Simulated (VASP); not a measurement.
# CaF2 (Fluorite): cell size and functional, part 2 of 2

Aim: relax CaF2 (Fluorite) at several levels of theory and compare the cells. The starting structure is a measured crystal structure from the Crystallography Open Database. The first relaxation on each setting starts from this cell expanded by 3 % in volume.

VASP 6.6.1.

Results so far: PBEsol 13.32 Å³ an atom; LDA 12.67 Å³ an atom; PBE 14.00 Å³ an atom.

### Step 5. Relaxation with PBEsol + D3(BJ)

Level of this step: PBEsol with D3(BJ); plane waves and PAW (Ca_sv, F) (VASP).

D3 with Becke-Johnson damping keeps a finite attraction at short range. This run starts from the cell of an earlier relaxation, which isn't shown; the restart sets up the plane waves anew.

Contents of INCAR:

```
SYSTEM = CaF2
PREC = Accurate
ENCUT = 520
EDIFF = 1E-06
NELM = 100
ISMEAR = 0
SIGMA = 0.03
LREAL = .FALSE.
ALGO = Normal
GGA = PS
IVDW = 12
NBANDS = 18
LORBIT = 11
LWAVE = .FALSE.
LCHARG = .FALSE.
KPAR = 8
IBRION = 2
NSW = 50
ISIF = 3
EDIFFG = -0.006
```

Contents of POSCAR:

```
CaF2
1.0
    0.0000000000      2.6957420743      2.6957420743
    2.6957420743      0.0000000000      2.6957420743
    2.6957420743      2.6957420743      0.0000000000
Ca F
1 2
Direct
    0.0000000000      0.0000000000      0.0000000000
    0.7500000000      0.7500000000      0.7500000000
    0.2500000000      0.2500000000      0.2500000000
```

Contents of KPOINTS:

```
Automatic mesh
0
Gamma
8 8 8
0 0 0
```

Potentials, in the order of the species: Ca_sv and F (PBE family, release 64).

The run is started by

```bash
mpirun -np 8 vasp_std
```

The log of the run:

```text
[banner, memory and clock lines left out]
running    8 mpi-ranks, on    1 nodes
[...]
[... a notice as in an earlier step ...]

 [... a notice as in an earlier step ...]

 LDA part: xc-table for (Slater+PW92), standard interpolation
 POSCAR, INCAR and KPOINTS ok, starting setup
[...]
entering main loop
       N       E                     dE             d eps       ncg     rms          rms(c)
DAV:   1     0.212891169773E+03    0.21289E+03   -0.13547E+04  1044   0.137E+03
DAV:   2    -0.846260152587E+01   -0.22135E+03   -0.21420E+03  1278   0.363E+02
DAV:   3    -0.186295472228E+02   -0.10167E+02   -0.10138E+02  1130   0.824E+01
DAV:   4    -0.189741873070E+02   -0.34464E+00   -0.34429E+00  1712   0.121E+01
[...]
DAV:  11    -0.178941264956E+02   -0.99801E-05   -0.46471E-05  1428   0.571E-02    0.715E-03
DAV:  12    -0.178941319228E+02   -0.54273E-05   -0.12232E-05  1228   0.272E-02    0.406E-03
DAV:  13    -0.178941316676E+02    0.25520E-06   -0.28054E-06  1162   0.136E-02
   1 F= -.18338540E+02 E0= -.18338540E+02  d E =-.183385E+02
[...]
reached required accuracy - stopping structural energy minimisation
```

Elapsed: 5.8 s, on 8 MPI ranks of Intel Xeon Platinum 8375C at 2.90GHz (Ice Lake), shared host; peak memory 1.4 GiB; 40 s of CPU time.

OUTCAR, selected parts (step 5):

```text
 Edisp (eV)   -0.44441

  Total      -0.01287    -0.01287    -0.01287     0.00000     0.00000    -0.00000
  in kB      -0.52633    -0.52633    -0.52633     0.00000     0.00000    -0.00000
  external pressure =       -0.53 kB  Pullay stress =        0.00 kB

 POSITION                                       TOTAL-FORCE (eV/Angst)
 -----------------------------------------------------------------------------------
      0.00000      0.00000      0.00000        -0.000000      0.000000      0.000000
      4.04361      4.04361      4.04361         0.000000      0.000000     -0.000000
      1.34787      1.34787      1.34787         0.000000     -0.000000      0.000000
 -----------------------------------------------------------------------------------
    total drift:                                0.000000      0.000000      0.000000

  FREE ENERGIE OF THE ION-ELECTRON SYSTEM (eV)
  ---------------------------------------------------
  free  energy   TOTEN  =       -18.3385401685 eV

  energy  without entropy=      -18.3385401685  energy(sigma->0) =      -18.33854017

[... 2 parts as in an earlier step ...]

[... 2 further parts left out ...]
[key lines of the parts left out:]
E-fermi :  -0.6672
```

With PBEsol + D3(BJ) the relaxed cell holds 13.060 Å³ an atom, -3.82 % against the measured cell, with a = 5.391 Å. That is -1.97 % from PBEsol. Pressures at 0.985 and 1.015 times this volume, from two more relaxations that aren't shown, give a bulk modulus of 92.2 GPa.

### Step 6. Relaxation with r2SCAN

r2SCAN adds the kinetic-energy density, costs more than a GGA and is run with LASPH. This run starts from the cell of an earlier relaxation, which isn't shown; the restart sets up the plane waves anew.

INCAR: that of step 5 with these lines changed.

```diff
@@ -9,4 +9,4 @@
 ALGO = Normal
-GGA = PS
-IVDW = 12
+METAGGA = R2SCAN
+LASPH = .TRUE.
 NBANDS = 18
```

Contents of POSCAR:

```
CaF2
1.0
    0.0000000000      2.7261414694      2.7261414694
    2.7261414694      0.0000000000      2.7261414694
    2.7261414694      2.7261414694      0.0000000000
Ca F
1 2
Direct
    0.0000000000      0.0000000000      0.0000000000
    0.7500000000      0.7500000000      0.7500000000
    0.2500000000      0.2500000000      0.2500000000
```

KPOINTS is that of step 5.

The run is started by

```bash
mpirun -np 8 vasp_std
```

The log of the run:

```text
[banner, memory and clock lines left out]
running    8 mpi-ranks, on    1 nodes
[...]
[... a notice as in an earlier step ...]

 [... a notice as in an earlier step ...]

 LDA part: xc-table for (None), standard interpolation
 POSCAR, INCAR and KPOINTS ok, starting setup
[...]
entering main loop
       N       E                     dE             d eps       ncg     rms          rms(c)
DAV:   1     0.209265510107E+03    0.20927E+03   -0.14082E+04  1044   0.139E+03
DAV:   2    -0.226064689718E+02   -0.23187E+03   -0.22670E+03  1256   0.371E+02
DAV:   3    -0.333538558824E+02   -0.10747E+02   -0.10717E+02  1182   0.858E+01
DAV:   4    -0.337627602956E+02   -0.40890E+00   -0.40845E+00  1782   0.126E+01
[...]
DAV:  12    -0.259494126240E+02    0.43542E-04   -0.20569E-04  1200   0.116E-01    0.515E-03
DAV:  13    -0.259494123559E+02    0.26818E-06   -0.12527E-05  1250   0.288E-02    0.452E-03
DAV:  14    -0.259494117586E+02    0.59722E-06   -0.12348E-06   688   0.868E-03
   1 F= -.25949412E+02 E0= -.25949412E+02  d E =-.259494E+02
[...]
reached required accuracy - stopping structural energy minimisation
```

The job ended after 19 s (8 MPI ranks; peak memory 1.4 GiB; 2.4 min of CPU time).

Parts of OUTCAR (step 6):

```text
  Total       -0.0176072     -0.0176072     -0.0176072      0.0000000      0.0000000      0.0000000
  in kB       -0.6961850     -0.6961850     -0.6961850      0.0000000      0.0000000      0.0000000
  external PRESSURE =      -0.6961850 kB  Pullay stress =       0.0000000 kB

 POSITION                                       TOTAL-FORCE (eV/Angst)
 -----------------------------------------------------------------------------------
      0.00000      0.00000      0.00000         0.000000      0.000000     -0.000000
      4.08921      4.08921      4.08921        -0.000000     -0.000000     -0.000000
      1.36307      1.36307      1.36307         0.000000      0.000000      0.000000
 -----------------------------------------------------------------------------------
    total drift:                                0.000000     -0.000000      0.000000

  FREE ENERGIE OF THE ION-ELECTRON SYSTEM (eV)
  ---------------------------------------------------
  free  energy   TOTEN  =       -25.9494117586 eV

  energy  without entropy=      -25.9494117586  energy(sigma->0) =      -25.94941176

[... 2 parts as in an earlier step ...]

[... 2 further parts left out ...]
[key lines of the parts left out:]
E-fermi :  -1.3627
```

With r2SCAN the relaxed cell holds 13.507 Å³ an atom, -0.53 % against the measured cell, with a = 5.452 Å. That is +1.38 % from PBEsol. Pressures at 0.985 and 1.015 times this volume, from two more relaxations that aren't shown, give a bulk modulus of 93.2 GPa.

### Step 7. Relaxation with r2SCAN + rVV10

rVV10 adds a nonlocal correlation energy for dispersion. This run starts from the cell of an earlier relaxation, which isn't shown; the restart sets up the plane waves anew.

INCAR: that of step 6 with these lines changed.

```diff
@@ -10,2 +10,6 @@
 METAGGA = R2SCAN
+LUSE_VDW = .TRUE.
+IVDW_NL = 2
+BPARAM = 11.95
+CPARAM = 0.0093
 LASPH = .TRUE.
```

Contents of POSCAR:

```
CaF2
1.0
    0.0000000000      2.7155909330      2.7155909330
    2.7155909330      0.0000000000      2.7155909330
    2.7155909330      2.7155909330      0.0000000000
Ca F
1 2
Direct
    0.0000000000      0.0000000000      0.0000000000
    0.7500000000      0.7500000000      0.7500000000
    0.2500000000      0.2500000000      0.2500000000
```

KPOINTS is that of step 6.

The run is started by

```bash
mpirun -np 8 vasp_std
```

The log of the run:

```text
[banner, memory and clock lines left out]
running    8 mpi-ranks, on    1 nodes
[...]
[... a notice as in an earlier step ...]

|                                                                             |
|               ----> ADVICE to this user running VASP <----                  |
|                                                                             |
|     You have switched on vdW-DFT.                                           |
|     This routine was written and supplied by Jiri Klimes. We recommend      |
|     that you carefully read and cite the following publications:            |
|       J. Klimes, D.R. Bowler, A. Michelides                                 |
|          J. Phys.: Cond Matt. 22 022201 (2010)                              |
|       J. Klimes, D.R. Bowler, A. Michelides                                 |
|          Phys. Rev. B. 83, 195131 (2011)                                    |
|     and references therein.                                                 |
[...]
DAV:   5    -0.251923927439E+02   -0.97038E-07   -0.16809E-07   578   0.424E-03
Total rVV10 correction in eV:      0.7534090    24.0018664
Total rVV10 correction in eV:      0.7534090    24.0018664
Total rVV10 correction in eV:      0.7534090    24.0018664
Total rVV10 correction in eV:      0.7534090    24.0018664
Total rVV10 correction in eV:      0.7534090    24.0018664
Total rVV10 correction in eV:      0.7534090    24.0018664
Total rVV10 correction in eV:      0.7534090    24.0018664
Total rVV10 correction in eV:      0.7534090    24.0018664
Total rVV10 correction in eV:      0.7534150    24.0018664
Total rVV10 correction in eV:      0.7534150    24.0018664
Total rVV10 correction in eV:      0.7534150    24.0018664
Total rVV10 correction in eV:      0.7534150    24.0018664
Total rVV10 correction in eV:      0.7534150    24.0018664
Total rVV10 correction in eV:      0.7534150    24.0018664
Total rVV10 correction in eV:      0.7534150    24.0018664
Total rVV10 correction in eV:      0.7534150    24.0018664
   2 F= -.25192393E+02 E0= -.25192393E+02  d E =-.608966E-06
 trial-energy change:   -0.000001  1 .order   -0.000006   -0.000017    0.000005
 step:   0.4208(harm=  0.7578)  dis= 0.00000  next Energy=   -25.192395 (dE=-0.317E-05)
 reached required accuracy - stopping structural energy minimisation
```

Wall time 2 min (8 MPI ranks); peak memory 2.4 GiB.

From OUTCAR (step 7):

```text
  Total        0.0059776      0.0059776      0.0059776     -0.0000000      0.0000000     -0.0000000
  in kB        0.2393339      0.2393339      0.2393339     -0.0000000      0.0000000     -0.0000000
  external PRESSURE =       0.2393339 kB  Pullay stress =       0.0000000 kB

 POSITION                                       TOTAL-FORCE (eV/Angst)
 -----------------------------------------------------------------------------------
      2.71477      5.42955      2.71477         0.000000     -0.000000     -0.000000
      4.07216      4.07216      4.07216        -0.000000     -0.000000     -0.000000
      1.35739      1.35739      1.35739         0.000000      0.000000      0.000000
 -----------------------------------------------------------------------------------
    total drift:                                0.000000     -0.000000      0.000000

  FREE ENERGIE OF THE ION-ELECTRON SYSTEM (eV)
  ---------------------------------------------------
  free  energy   TOTEN  =       -25.1923927439 eV

  energy  without entropy=      -25.1923927439  energy(sigma->0) =      -25.19239274

[... 2 parts as in an earlier step ...]

[... 2 further parts left out ...]
[key lines of the parts left out:]
E-fermi :  -1.2338
```

With r2SCAN + rVV10 the relaxed cell holds 13.339 Å³ an atom, -1.77 % against the measured cell, with a = 5.430 Å. That is +0.12 % from PBEsol. Pressures at 0.985 and 1.015 times this volume, from two more relaxations that aren't shown, give a bulk modulus of 94.2 GPa.

### Step 8. Relaxation with rev-vdW-DF2

rev-vdW-DF2 revises the exchange of vdW-DF2 for solids. This run starts from the cell of an earlier relaxation, which isn't shown; the restart sets up the plane waves anew.

INCAR: that of step 7 with these lines changed.

```diff
@@ -9,7 +9,8 @@
 ALGO = Normal
-METAGGA = R2SCAN
+GGA = MK
+AGGAC = 0
 LUSE_VDW = .TRUE.
-IVDW_NL = 2
-BPARAM = 11.95
-CPARAM = 0.0093
+PARAM1 = 0.1234
+PARAM2 = 0.711357
+ZAB_VDW = -1.8867
 LASPH = .TRUE.
```

Contents of POSCAR:

```
CaF2
1.0
    0.0000000000      2.7321739375      2.7321739375
    2.7321739375      0.0000000000      2.7321739375
    2.7321739375      2.7321739375      0.0000000000
Ca F
1 2
Direct
    0.0000000000      0.0000000000      0.0000000000
    0.7500000000      0.7500000000      0.7500000000
    0.2500000000      0.2500000000      0.2500000000
```

KPOINTS is that of step 7.

The run is started by

```bash
mpirun -np 8 vasp_std
```

The log of the run:

```text
[banner, memory and clock lines left out]
running    8 mpi-ranks, on    1 nodes
[...]
[... a notice as in an earlier step ...]

 [... a notice as in an earlier step ...]

 [... a notice as in an earlier step ...]

 LDA part: xc-table for (Slater+PW92), standard interpolation
 POSCAR, INCAR and KPOINTS ok, starting setup
[...]
entering main loop
       N       E                     dE             d eps       ncg     rms          rms(c)
DAV:   1     0.216324021446E+03    0.21632E+03   -0.13815E+04  1044   0.136E+03
DAV:   2    -0.371288026872E+01   -0.22004E+03   -0.21361E+03  1318   0.356E+02
DAV:   3    -0.132144230690E+02   -0.95015E+01   -0.94795E+01  1156   0.802E+01
DAV:   4    -0.135617170872E+02   -0.34729E+00   -0.34701E+00  1702   0.115E+01
[...]
DAV:  10    -0.122203113684E+02   -0.15021E-03   -0.62078E-04  1102   0.231E-01    0.146E-02
DAV:  11    -0.122203138262E+02   -0.24578E-05   -0.27907E-05  1510   0.503E-02    0.751E-03
DAV:  12    -0.122203144181E+02   -0.59185E-06   -0.46590E-06  1332   0.226E-02
   1 F= -.12220314E+02 E0= -.12220314E+02  d E =-.122203E+02
[...]
reached required accuracy - stopping structural energy minimisation
```

It took 61 s on 8 MPI ranks; peak memory 2.9 GiB.

OUTCAR, selected parts (step 8):

```text
  Total       -0.0159591     -0.0159591     -0.0159591     -0.0000000      0.0000000      0.0000000
  in kB       -0.6268499     -0.6268499     -0.6268499     -0.0000000      0.0000000      0.0000000
  external PRESSURE =      -0.6268499 kB  Pullay stress =       0.0000000 kB

 POSITION                                       TOTAL-FORCE (eV/Angst)
 -----------------------------------------------------------------------------------
      0.00000      0.00000      0.00000        -0.000000      0.000000     -0.000000
      4.09826      4.09826      4.09826         0.000000     -0.000000      0.000000
      1.36609      1.36609      1.36609        -0.000000     -0.000000     -0.000000
 -----------------------------------------------------------------------------------
    total drift:                                0.000000     -0.000000      0.000000

  FREE ENERGIE OF THE ION-ELECTRON SYSTEM (eV)
  ---------------------------------------------------
  free  energy   TOTEN  =       -12.2203144181 eV

  energy  without entropy=      -12.2203144181  energy(sigma->0) =      -12.22031442

[... 2 parts as in an earlier step ...]

[... 2 further parts left out ...]
[key lines of the parts left out:]
E-fermi :  -0.9203
```

With rev-vdW-DF2 the relaxed cell holds 13.597 Å³ an atom, +0.13 % against the measured cell, with a = 5.464 Å. That is +2.06 % from PBEsol. Pressures at 0.985 and 1.015 times this volume, from two more relaxations that aren't shown, give a bulk modulus of 84.3 GPa.

### Step 9. Relaxation with SCAN

SCAN adds the kinetic-energy density; it is numerically more delicate than r2SCAN. This run starts from the cell of an earlier relaxation, which isn't shown; the restart sets up the plane waves anew.

INCAR: that of step 8 with these lines changed.

```diff
@@ -9,8 +9,3 @@
 ALGO = Normal
-GGA = MK
-AGGAC = 0
-LUSE_VDW = .TRUE.
-PARAM1 = 0.1234
-PARAM2 = 0.711357
-ZAB_VDW = -1.8867
+METAGGA = SCAN
 LASPH = .TRUE.
```

Contents of POSCAR:

```
CaF2
1.0
    0.0000000000      2.7217368505      2.7217368505
    2.7217368505      0.0000000000      2.7217368505
    2.7217368505      2.7217368505      0.0000000000
Ca F
1 2
Direct
    0.0000000000      0.0000000000      0.0000000000
    0.7500000000      0.7500000000      0.7500000000
    0.2500000000      0.2500000000      0.2500000000
```

KPOINTS is that of step 8.

The run is started by

```bash
mpirun -np 8 vasp_std
```

The log of the run:

```text
[... set-up lines as in an earlier step ...]
 entering main loop
       N       E                     dE             d eps       ncg     rms          rms(c)
DAV:   1     0.205207738928E+03    0.20521E+03   -0.13816E+04  1044   0.137E+03
DAV:   2    -0.263274511072E+02   -0.23154E+03   -0.22646E+03  1264   0.372E+02
DAV:   3    -0.365848617596E+02   -0.10257E+02   -0.10225E+02  1148   0.851E+01
DAV:   4    -0.369064120787E+02   -0.32155E+00   -0.32119E+00  1784   0.116E+01
[...]
DAV:  15    -0.293439037728E+02   -0.13972E-04   -0.79725E-07   544   0.667E-03    0.106E-03
DAV:  16    -0.293439014629E+02    0.23099E-05   -0.62129E-08   534   0.208E-03    0.565E-04
DAV:  17    -0.293439014377E+02    0.25207E-07   -0.12725E-08   532   0.773E-04
   1 F= -.29343901E+02 E0= -.29343901E+02  d E =-.293439E+02
[...]
reached required accuracy - stopping structural energy minimisation
```

It took 44 s on 8 MPI ranks; peak memory 1.4 GiB; 5.7 min of CPU time.

Parts of OUTCAR (step 9):

```text
  Total       -0.0067182     -0.0067182     -0.0067182     -0.0000000      0.0000000      0.0000000
  in kB       -0.2669293     -0.2669293     -0.2669293     -0.0000000      0.0000000      0.0000000
  external PRESSURE =      -0.2669293 kB  Pullay stress =       0.0000000 kB

 POSITION                                       TOTAL-FORCE (eV/Angst)
 -----------------------------------------------------------------------------------
      0.00000      0.00000      0.00000         0.000000      0.000000      0.000000
      4.08261      4.08261      4.08261        -0.000000     -0.000000     -0.000000
      1.36087      1.36087      1.36087         0.000000      0.000000      0.000000
 -----------------------------------------------------------------------------------
    total drift:                                0.000000     -0.000000      0.000000

  FREE ENERGIE OF THE ION-ELECTRON SYSTEM (eV)
  ---------------------------------------------------
  free  energy   TOTEN  =       -29.3439014377 eV

  energy  without entropy=      -29.3439014377  energy(sigma->0) =      -29.34390144

[... 2 parts as in an earlier step ...]

[... 2 further parts left out ...]
[key lines of the parts left out:]
E-fermi :  -1.3916
```

With SCAN the relaxed cell holds 13.441 Å³ an atom, -1.01 % against the measured cell, with a = 5.443 Å. That is +0.89 % from PBEsol. Pressures at 0.985 and 1.015 times this volume, from two more relaxations that aren't shown, give a bulk modulus of 89.3 GPa.

### Step 10. All runs side by side

```
          level  volume (Å³/atom)  against the measured cell (%)   a (Å)  bulk modulus (GPa)  pressure left (GPa)  core minutes
         PBEsol            13.323                          -1.89  5.4274                87.8                  0.0          1.84
            LDA            12.672                          -6.68  5.3376               102.6                -0.06          2.08
            PBE            13.999                           3.09  5.5177                78.5                -0.06          1.28
PBEsol + D3(BJ)             13.06                          -3.82  5.3915                92.2                -0.05          2.67
         r2SCAN            13.507                          -0.53  5.4523                93.2                -0.07          9.36
 r2SCAN + rVV10            13.339                          -1.77  5.4295                94.2                 0.02          31.3
    rev-vdW-DF2            13.597                           0.13  5.4643                84.3                -0.06          28.4
           SCAN            13.441                          -1.01  5.4435                89.3                -0.03          20.3
```

Core minutes are wall time times ranks, summed over the relaxations behind a row (those for a bulk modulus apart), on shared hosts.

### Step 11. Outcome

```
volume, PBEsol          : 13.32 Å³/atom
volume, LDA             : 12.67 Å³/atom
volume, PBE             : 14.00 Å³/atom
volume, PBEsol + D3(BJ) : 13.06 Å³/atom
volume, r2SCAN          : 13.51 Å³/atom
volume, r2SCAN + rVV10  : 13.34 Å³/atom
volume, rev-vdW-DF2     : 13.60 Å³/atom
volume, SCAN            : 13.44 Å³/atom
```

**Reading.** Across 8 levels the volume of CaF2 (Fluorite) spans 10.5 %, from 12.67 Å³ an atom (LDA) to 14.00 Å³ (PBE). Against the measured volume of the starting structure, rev-vdW-DF2 comes nearest (+0.1 %) and LDA lies farthest (-6.7 %). The measured cell holds zero-point expansion and, unless it was taken cold, thermal expansion, which the runs lack, so small differences decide nothing. Adding D3(BJ) to PBEsol changes the volume by -2.0 %. Adding rVV10 to r2SCAN changes the volume by -1.2 %. The bulk modulus goes from 78.5 GPa (PBE) to 102.6 GPa (LDA). LASPH is on in some of these runs and off in others, which adds a little to the differences. All runs keep the symmetry of the start, so they can't find a distortion of lower symmetry. Further runs on this material are not shown.

[Lines on the potential files, build, host, timing and source positions are cut from VASP's logs without a mark.]

[Logs are printed without paths, hosts, clocks, repeated set-up lines and the standing remarks that a program may print on its own settings, such as how far it seeks lower states.]

[Hosts, paths, dates, database ids (printed as entryN), source tags and the programs' standing remarks are cut or masked in the printed files.]
